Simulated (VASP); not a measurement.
## ScPd3: single point with PBEsol

The system is ScPd3.

```
Sc Pd
1.0
     3.98179    0.00000    0.00000
     0.00000    3.98179    0.00000
     0.00000    0.00000    3.98179
Sc Pd
1 3
Direct
  0.00000 0.00000 0.00000
  0.00000 0.50000 0.50000
  0.50000 0.00000 0.50000
  0.50000 0.50000 0.00000
```

This cell differs from its parent crystal: volume scaled by 1.03.

| Property | Result |
| --- | --- |
| Program | VASP 6.6.1 |
| Task | single point |
| Functional | PBEsol |
| Potentials or basis | VASP PAW PBE potentials, release 64 (Sc_sv, Pd) |
| Cutoff | 520 eV |
| k mesh | 10 × 10 × 10 |
| Occupations | gaussian, width 0.1 eV |
| Spin | no spin polarisation |
| Dipole correction | no |
| Further INCAR settings | ALGO = Normal; EDIFF = 1e-06; NBANDS = 28 |

```
Pressure : -4.5 GPa
```

Levels at points of the mesh, in eV from the Fermi level:
```tsv
k point	band 18	band 19	band 20	band 21	band 22	band 23
(0.00, 0.00, 0.00)	0.10	0.10	0.10	2.95	2.95	3.24
(0.50, 0.00, 0.00)	-1.55	-1.52	-0.79	0.10	1.74	1.74
(0.50, 0.50, 0.00)	-1.89	-1.49	-1.33	-0.75	2.04	2.04
(0.50, 0.50, 0.50)	-0.24	-0.24	0.84	1.04	1.04	1.04
```

Wall time 61 s on 1 thread of Intel(R) Xeon(R) Platinum 8259CL CPU @ 2.50GHz (Skylake/Cascade Lake) (shared host), peak memory 0.23 GiB.

Caveat: the PAW data sets were made with another functional, which shifts forces and pressure a little.
